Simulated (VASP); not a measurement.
# ZrCu5 (F-43m) in VASP: a series of runs

ZrCu5 is run at these levels: r2SCAN; tasks: single point.

All numbers are computed with VASP 6.6.1; they aren't measurements. Logs are shortened: lines on timing, memory, paths and dates and some standing lists are left out, and cuts for length are marked.

## 1. The cell of the first run

It takes space group F-43m (No. 216, cubic). The conventional cell has a = 6.873 Å, b = 6.873 Å, c = 6.873 Å, α = 90.00°, β = 90.00°, γ = 90.00°. Within 3.8 Å of Zr (site symmetry -43m) lie 16 Cu at 2.85 to 2.98 Å. Cu (site symmetry -43m) has 12 Cu at 2.85 Å and 4 Zr at 2.98 Å within 3.8 Å. Cu (site symmetry 3m) has 9 Cu at 2.41 to 2.85 Å and 3 Zr at 2.85 Å within 3.2 Å.

## 2. Single point, r2SCAN

The input, POSCAR:

```
ZrCu5
1.0
    0.0000000000      3.4366562900      3.4366562900
    3.4366562900      0.0000000000      3.4366562900
    3.4366562900      3.4366562900      0.0000000000
Zr Cu
1 5
Direct
    0.0000000000      0.0000000000      0.0000000000
    0.2500000000      0.2500000000      0.2500000000
    0.6241518625      0.6241518625      0.6241518625
    0.1275444125      0.6241518625      0.6241518625
    0.6241518625      0.6241518625      0.1275444125
    0.6241518625      0.1275444125      0.6241518625
```

The input, INCAR.step1:

```
  ALGO = Normal
  EDIFF = 1E-4
  ENCUT = 520
  GGA = PE
  ISMEAR = -1
  LASPH = True
  LCHARG = False
  LREAL = False
  LWAVE = True
  NBANDS = 42
  NELM = 100
  PREC = Accurate
  SIGMA = 0.1
```

The input, INCAR.step2:

```
  ALGO = Normal
  EDIFF = 1E-6
  ENCUT = 520
  ISIF = 2
  ISMEAR = -1
  ISTART = 1
  LASPH = True
  LCHARG = False
  LMIXTAU = True
  LREAL = False
  LWAVE = False
  METAGGA = R2SCAN
  NBANDS = 42
  NELM = 100
  PREC = Accurate
  SIGMA = 0.1
```

The input, KPOINTS:

```
k-points
0
Gamma
  9 9 9
```

Potentials or basis: VASP PAW PBE potentials, release 64 (Zr_sv, Cu).

Command:

```sh
$ cat potpaw_PBE.64/Zr_sv/POTCAR potpaw_PBE.64/Cu/POTCAR > POTCAR
$ cp INCAR.step1 INCAR
$ mpirun -np 1 vasp_std > vasp.out
$ cp INCAR.step2 INCAR
$ mpirun -np 1 vasp_std > vasp.out
```

OUTCAR:

```text
EDIFF = 1E-6
   ENCUT = 520
   ISIF = 2
   ISMEAR = -1
   ISTART = 1
   LASPH = True
   LREAL = False
   METAGGA = R2SCAN
   NELM = 100
   PREC = Accurate

 ion  position               nearest neighbor table
   1  0.000  0.000  0.000-   3 2.85   5 2.85   6 2.85   3 2.85   4 2.85   5 2.85   3 2.85   4 2.85
                             6 2.85   4 2.85   5 2.85   6 2.85   2 2.98   2 2.98   2 2.98   2 2.98
   2  0.250  0.250  0.250-   1 2.98   1 2.98   1 2.98   1 2.98
   3  0.624  0.624  0.624-   4 2.41   5 2.41   6 2.41   4 2.45   6 2.45   5 2.45   1 2.85   1 2.85
                             1 2.85
   4  0.128  0.624  0.624-   3 2.41   5 2.41   6 2.41   6 2.45   5 2.45   3 2.45   1 2.85   1 2.85
                             1 2.85
   5  0.624  0.624  0.128-   3 2.41   4 2.41   6 2.41   6 2.45   4 2.45   3 2.45   1 2.85   1 2.85
                             1 2.85
   6  0.624  0.128  0.624-   3 2.41   4 2.41   5 2.41   4 2.45   5 2.45   3 2.45   1 2.85   1 2.85
                             1 2.85

  LATTYP: Found a face centered cubic cell.
 ALAT       =     6.8733125800

  Lattice vectors:

 A1 = (   0.0000000000,   3.4366562900,   3.4366562900)
 A2 = (   3.4366562900,   0.0000000000,   3.4366562900)
 A3 = (   3.4366562900,   3.4366562900,   0.0000000000)

Analysis of symmetry for initial positions (statically):
=====================================================================
 Subroutine PRICEL returns:
 Original cell was already a primitive cell.

 Routine SETGRP: Setting up the symmetry group for a
 face centered cubic supercell.

 Subroutine GETGRP returns: Found 24 space group operations
 (whereof 24 operations were pure point group operations)
 out of a pool of 48 trial point group operations.

The static configuration has the point symmetry T_d .

Analysis of symmetry for dynamics (positions and initial velocities):
=====================================================================
 Subroutine PRICEL returns:
 Original cell was already a primitive cell.

 Routine SETGRP: Setting up the symmetry group for a
 face centered cubic supercell.

 Subroutine GETGRP returns: Found 24 space group operations
 (whereof 24 operations were pure point group operations)
 out of a pool of 48 trial point group operations.

The dynamic configuration has the point symmetry T_d .

 Subroutine INISYM returns: Found 24 space group operations
 (whereof 24 operations are pure point group operations),
 and found     1 'primitive' translations

----------------------------------------------------------------------------------------

                                     Primitive cell

  volume of cell :      81.1780

  direct lattice vectors                    reciprocal lattice vectors
     0.000000000  3.436656290  3.436656290    -0.145490255  0.145490255  0.145490255
     3.436656290  0.000000000  3.436656290     0.145490255 -0.145490255  0.145490255
     3.436656290  3.436656290  0.000000000     0.145490255  0.145490255 -0.145490255

  length of vectors
     4.860165935  4.860165935  4.860165935     0.251996514  0.251996514  0.251996514

  position of ions in fractional coordinates (direct lattice)
     0.000000000  0.000000000  0.000000000
     0.250000000  0.250000000  0.250000000
     0.624151862  0.624151862  0.624151862
     0.127544413  0.624151862  0.624151862
     0.624151862  0.624151862  0.127544413
     0.624151862  0.127544413  0.624151862

  ion indices of the primitive-cell ions
   primitive index   ion index
                 1           1
                 2           2
                 3           3
                 4           4
                 5           5
                 6           6

----------------------------------------------------------------------------------------

 KPOINTS: k-points

Automatic generation of k-mesh.
 Grid dimensions read from file:
 generate k-points for:    9    9    9

 Generating k-lattice:

  Cartesian coordinates                     Fractional coordinates (reciprocal lattice)
    -0.016165584  0.016165584  0.016165584     0.111111111  0.000000000  0.000000000
     0.016165584 -0.016165584  0.016165584     0.000000000  0.111111111  0.000000000
     0.016165584  0.016165584 -0.016165584     0.000000000  0.000000000  0.111111111

  Length of vectors
     0.027999613  0.027999613  0.027999613

  Shift w.r.t. Gamma in fractional coordinates (k-lattice)
     0.000000000  0.000000000  0.000000000

 Subroutine IBZKPT returns following result:
 ===========================================

 Found     35 irreducible k-points:

 Following reciprocal coordinates:
            Coordinates               Weight
  0.000000  0.000000  0.000000      1.000000
  0.111111  0.000000  0.000000      8.000000
  0.222222  0.000000  0.000000      8.000000
  0.333333  0.000000  0.000000      8.000000
  0.444444  0.000000  0.000000      8.000000
  0.111111  0.111111  0.000000      6.000000
[... 16 lines left out ...]
 -0.333333  0.333333  0.000000     12.000000
  0.444444  0.444444  0.000000      6.000000
 [... further k-points ...]
   k-points           NKPTS =     35   k-points in BZ     NKDIM =     35   number of bands    NBANDS=     42
   number of dos      NEDOS =    301   number of ions     NIONS =      6
   total plane-waves  NPLWV =  46656
   dimension x,y,z NGX =    36 NGY =   36 NGZ =   36
   dimension x,y,z NGXF=    72 NGYF=   72 NGZF=   72
   ions per type =               1   5
   NGX,Y,Z   is equivalent  to a cutoff of  12.31, 12.31, 12.31 a.u.
   NGXF,Y,Z  is equivalent  to a cutoff of  24.63, 24.63, 24.63 a.u.
 SYSTEM =  unknown system
   PREC   = accura    normal or accurate (medium, high low for compatibility)
   ISTART =      1    job   : 0-new  1-cont  2-samecut
   ICHARG =      0    charge: 1-file 2-atom 10-const
   ISPIN  =      1    spin polarized calculation?
   LNONCOLLINEAR =      F non collinear calculations
   LSORBIT =      F    spin-orbit coupling
   LASPH  =      T    aspherical Exc in radial PAW
   ENCUT  =  520.0 eV  38.22 Ry    6.18 a.u.   9.04  9.04  9.04*2*pi/ulx,y,z
   NELM   =    100;   NELMIN=  2; NELMDL=  0     # of ELM steps
   EDIFF  = 0.1E-05   stopping-criterion for ELM
   LREAL  =      F    real-space projection
   EDIFFG = 0.1E-04   stopping-criterion for IOM
   NSW    =      0    number of steps for IOM
   IBRION =     -1    ionic relax: 0-MD 1-quasi-New 2-CG
   NFREE  =      0    steps in history (QN), initial steepest desc. (CG)
   ISIF   =      2    stress and relaxation
   ISYM   =      2    0-nonsym 1-usesym 2-fastsym
   POTIM  = 0.5000    time-step for ionic-motion
   TEBEG  =    0.0;   TEEND  =   0.0 temperature during run
   PSTRESS=    0.0 pullay stress
   NELECT =      67.0000    total number of electrons
   NUPDOWN=      -1.0000    fix difference up-down
   EMIN   =  10.00;   EMAX   =-10.00  energy-range for DOS
   EFERMI =   0.00;   METHOD = LEGACY
   ISMEAR =    -1;   SIGMA  =   0.10  broadening in eV -4-tet -1-fermi 0-gaus
   EFERMI_NEDOS =   21; number of points for ismear=-14 and -15
   IALGO  =     38    algorithm
   IMIX   =      4    mixing-type and parameters
     AMIX     =   0.40;   BMIX     =  1.00
     AMIX_MAG =   1.60;   BMIX_MAG =  1.00
  volume/ion in A,a.u.               =      13.53        91.30
  Fermi-wavevector in a.u.,A,eV,Ry     =   1.535631  2.901923 32.084769  2.358164
  Thomas-Fermi vector in A             =   2.642393
   LORBIT       =      0    0 simple, 1 ext, 2 COOP (PROOUT), +10 PAW based schemes
   METAGGA = R2SCAN    functional components
   LHFCALC =     F    Hartree Fock is set to
   AEXX    =    0.0000 exact exchange contribution
   IVDW    =     0    specifies the selected vdW correction
   LEPSILON=     F    determine dielectric tensor
   LRPA    =     F    only Hartree local field effects (RPA)
 non-spin polarized calculation
  energy-cutoff  :      520.00
  volume of cell :       81.18
 maximum number of plane-waves:      2203
   NGX = 19   NGY = 19   NGZ = 19

 number of electron      67.0000017 magnetization

 Free energy of the ion-electron system (eV)
  ---------------------------------------------------
  ext. energy  EPLUGINS =         0.00000000
  ---------------------------------------------------
  free energy    TOTEN  =       -77.71007630 eV

  energy without entropy =      -77.61707759  energy(sigma->0) =      -77.66357695

 E-fermi :   8.1714     XC(G=0): -13.3836

 val. band max:        8.1073372851   @ k =   0.4444   0.1111   0.0000
 cond. band min:       8.1760404189   @ k =   0.2222   0.0000   0.0000
 fundamental gap:      0.0687031338
 Fermi energy:         8.1713705370

 k-point     1 :       0.0000    0.0000    0.0000
  band No.  band energies     occupation
      1     -42.9927      2.00000
      2     -20.3126      2.00000
      3     -20.3126      2.00000
      4     -20.3126      2.00000
      5      -1.0223      2.00000
      6       2.6716      2.00000
[... 34 lines left out ...]
     41      15.6002      0.00000
     42      15.6002      0.00000

 k-point     2 :       0.1111    0.0000    0.0000
  band No.  band energies     occupation
      1     -42.9926      2.00000
      2     -20.3145      2.00000
      3     -20.3128      2.00000
      4     -20.3128      2.00000
      5      -0.8845      2.00000
      6       2.7041      2.00000
[... 34 lines left out ...]
     41      15.0626      0.00000
     42      15.0628      0.00000

 k-point     3 :       0.2222    0.0000    0.0000
  band No.  band energies     occupation
      1     -42.9924      2.00000
      2     -20.3191      2.00000
      3     -20.3132      2.00000
      4     -20.3132      2.00000
      5      -0.4823      2.00000
      6       2.7371      2.00000
[... 34 lines left out ...]
     41      14.5689      0.00000
     42      14.5689      0.00000

 k-point     4 :       0.3333    0.0000    0.0000
  band No.  band energies     occupation
      1     -42.9922      2.00000
      2     -20.3244      2.00000
      3     -20.3137      2.00000
      4     -20.3137      2.00000
      5       0.1448      2.00000
      6       2.5466      2.00000
[... 844 lines left out ...]
     41      15.5772      0.00000
     42      15.7128      0.00000

 k-point    23 :      -0.3333    0.3333    0.0000
  band No.  band energies     occupation
      1     -42.9920      2.00000
      2     -20.3231      2.00000
      3     -20.3220      2.00000
      4     -20.3155      2.00000
      5       1.5846      2.00000
      6       2.5006      2.00000
[... 34 lines left out ...]
     41      15.2989      0.00000
     42      15.3817      0.00000

 k-point    24 :       0.4444    0.4444    0.0000
  band No.  band energies     occupation
      1     -42.9919      2.00000
      2     -20.3264      2.00000
      3     -20.3175      2.00000
      4     -20.3175      2.00000
      5       1.4648      2.00000
      6       2.3525      2.00000
[... 34 lines left out ...]
     41      16.4950      0.00000
     42      16.9314      0.00000

 [... further k-points ...]
[... 5 lines left out ...]
  --------------------------------------------------------------------------------------
  -------------------------------------------------------------------------------------
  Total       -1.3969877     -1.3969877     -1.3969877      0.0000000     -0.0000000      0.0000000
  in kB      -27.5717850    -27.5717850    -27.5717850      0.0000000     -0.0000000      0.0000000
  external PRESSURE =     -27.5717850 kB  Pullay stress =       0.0000000 kB

 VOLUME and BASIS-vectors are now :
 -----------------------------------------------------------------------------
  energy-cutoff  :      520.00
  volume of cell :       81.18
      direct lattice vectors                 reciprocal lattice vectors
     0.000000000  3.436656290  3.436656290    -0.145490255  0.145490255  0.145490255
     3.436656290  0.000000000  3.436656290     0.145490255 -0.145490255  0.145490255
     3.436656290  3.436656290  0.000000000     0.145490255  0.145490255 -0.145490255

 POSITION                                       TOTAL-FORCE (eV/Angst)
 -----------------------------------------------------------------------------------
      0.00000      0.00000      0.00000        -0.000000     -0.000000     -0.000000
      1.71833      1.71833      1.71833        -0.000000     -0.000000     -0.000000
      4.28999      4.28999      4.28999         0.000943      0.000943      0.000943
      4.28999      2.58332      2.58332         0.000943     -0.000943     -0.000943
      2.58332      2.58332      4.28999        -0.000943     -0.000943      0.000943
      2.58332      4.28999      2.58332        -0.000943      0.000943     -0.000943
 -----------------------------------------------------------------------------------
    total drift:                                0.000008      0.000008      0.000008

  FREE ENERGIE OF THE ION-ELECTRON SYSTEM (eV)
  ---------------------------------------------------
  free  energy   TOTEN  =       -77.7100763014 eV

  energy  without entropy=      -77.6170775916  energy(sigma->0) =      -77.66357695
```

Run time: 3.4 min. Hardware: 1 thread of Intel Xeon 6975P-C (Granite Rapids), shared host; peak memory 0.27 GiB.

What came out:

```yaml
Free_energy: -77.7101 eV
Pressure: -2.8 GPa
Band_gap_on_the_k_mesh: zero (an odd number of electrons rules out a gap without spin polarisation)
```

Levels at points of the mesh, in eV from the Fermi level:
```tsv
k point	band 32	band 33	band 34	band 35	band 36	band 37
(0.00, 0.00, 0.00)	-1.12	-1.12	-0.21	0.25	0.25	3.69
```

Caveat: the PAW data sets were made with another functional, which shifts forces and pressure a little.

## 3. Single point, r2SCAN

This run uses another cell than the first one, of 13.79 Å³/atom.

POSCAR: that of step 2 with these lines changed.

```diff
@@ -2,5 +2,5 @@
 1.0
-    0.0000000000      3.4366562900      3.4366562900
-    3.4366562900      0.0000000000      3.4366562900
-    3.4366562900      3.4366562900      0.0000000000
+    0.0000000000      3.4589728600      3.4589728600
+    3.4589728600      0.0000000000      3.4589728600
+    3.4589728600      3.4589728600      0.0000000000
 Zr Cu
```

The input, INCAR.step1:

```
ALGO = Normal
EDIFF = 1E-4
ENCUT = 520
GGA = PE
ISMEAR = -1
LASPH = True
LCHARG = False
LREAL = False
LWAVE = True
NBANDS = 42
NELM = 80
PREC = Accurate
SIGMA = 0.1
```

The input, INCAR.step2:

```
ALGO = Normal
EDIFF = 1E-7
ENCUT = 520
ISIF = 2
ISMEAR = -1
ISTART = 1
LASPH = True
LCHARG = False
LMIXTAU = True
LREAL = False
LWAVE = False
METAGGA = R2SCAN
NBANDS = 42
NELM = 80
PREC = Accurate
SIGMA = 0.1
```

KPOINTS is that of step 2.

Potentials or basis: VASP PAW PBE potentials, release 64 (Zr_sv, Cu).

Command:

```sh
$ cat potpaw_PBE.64/Zr_sv/POTCAR potpaw_PBE.64/Cu/POTCAR > POTCAR
$ cp INCAR.step1 INCAR
$ mpirun -np 1 vasp_std > vasp.out
$ cp INCAR.step2 INCAR
$ mpirun -np 1 vasp_std > vasp.out
```

It took 3.7 min on 1 thread of Intel Xeon 6975P-C (Granite Rapids), shared host; peak memory 0.28 GiB.

Results (log left out):

* Free energy: -77.6712 eV
* Pressure: -5.3 GPa
* Band gap on the k mesh: zero (an odd number of electrons rules out a gap without spin polarisation)

Levels at points of the mesh, in eV from the Fermi level:
```tsv
k point	band 32	band 33	band 34	band 35	band 36	band 37
(0.00, 0.00, 0.00)	-1.09	-1.09	-0.19	0.25	0.25	3.62
```

Caveat: the cell stands under tension; the PAW data sets were made with another functional, which shifts forces and pressure a little.

(Continued in part 2 of 2.)
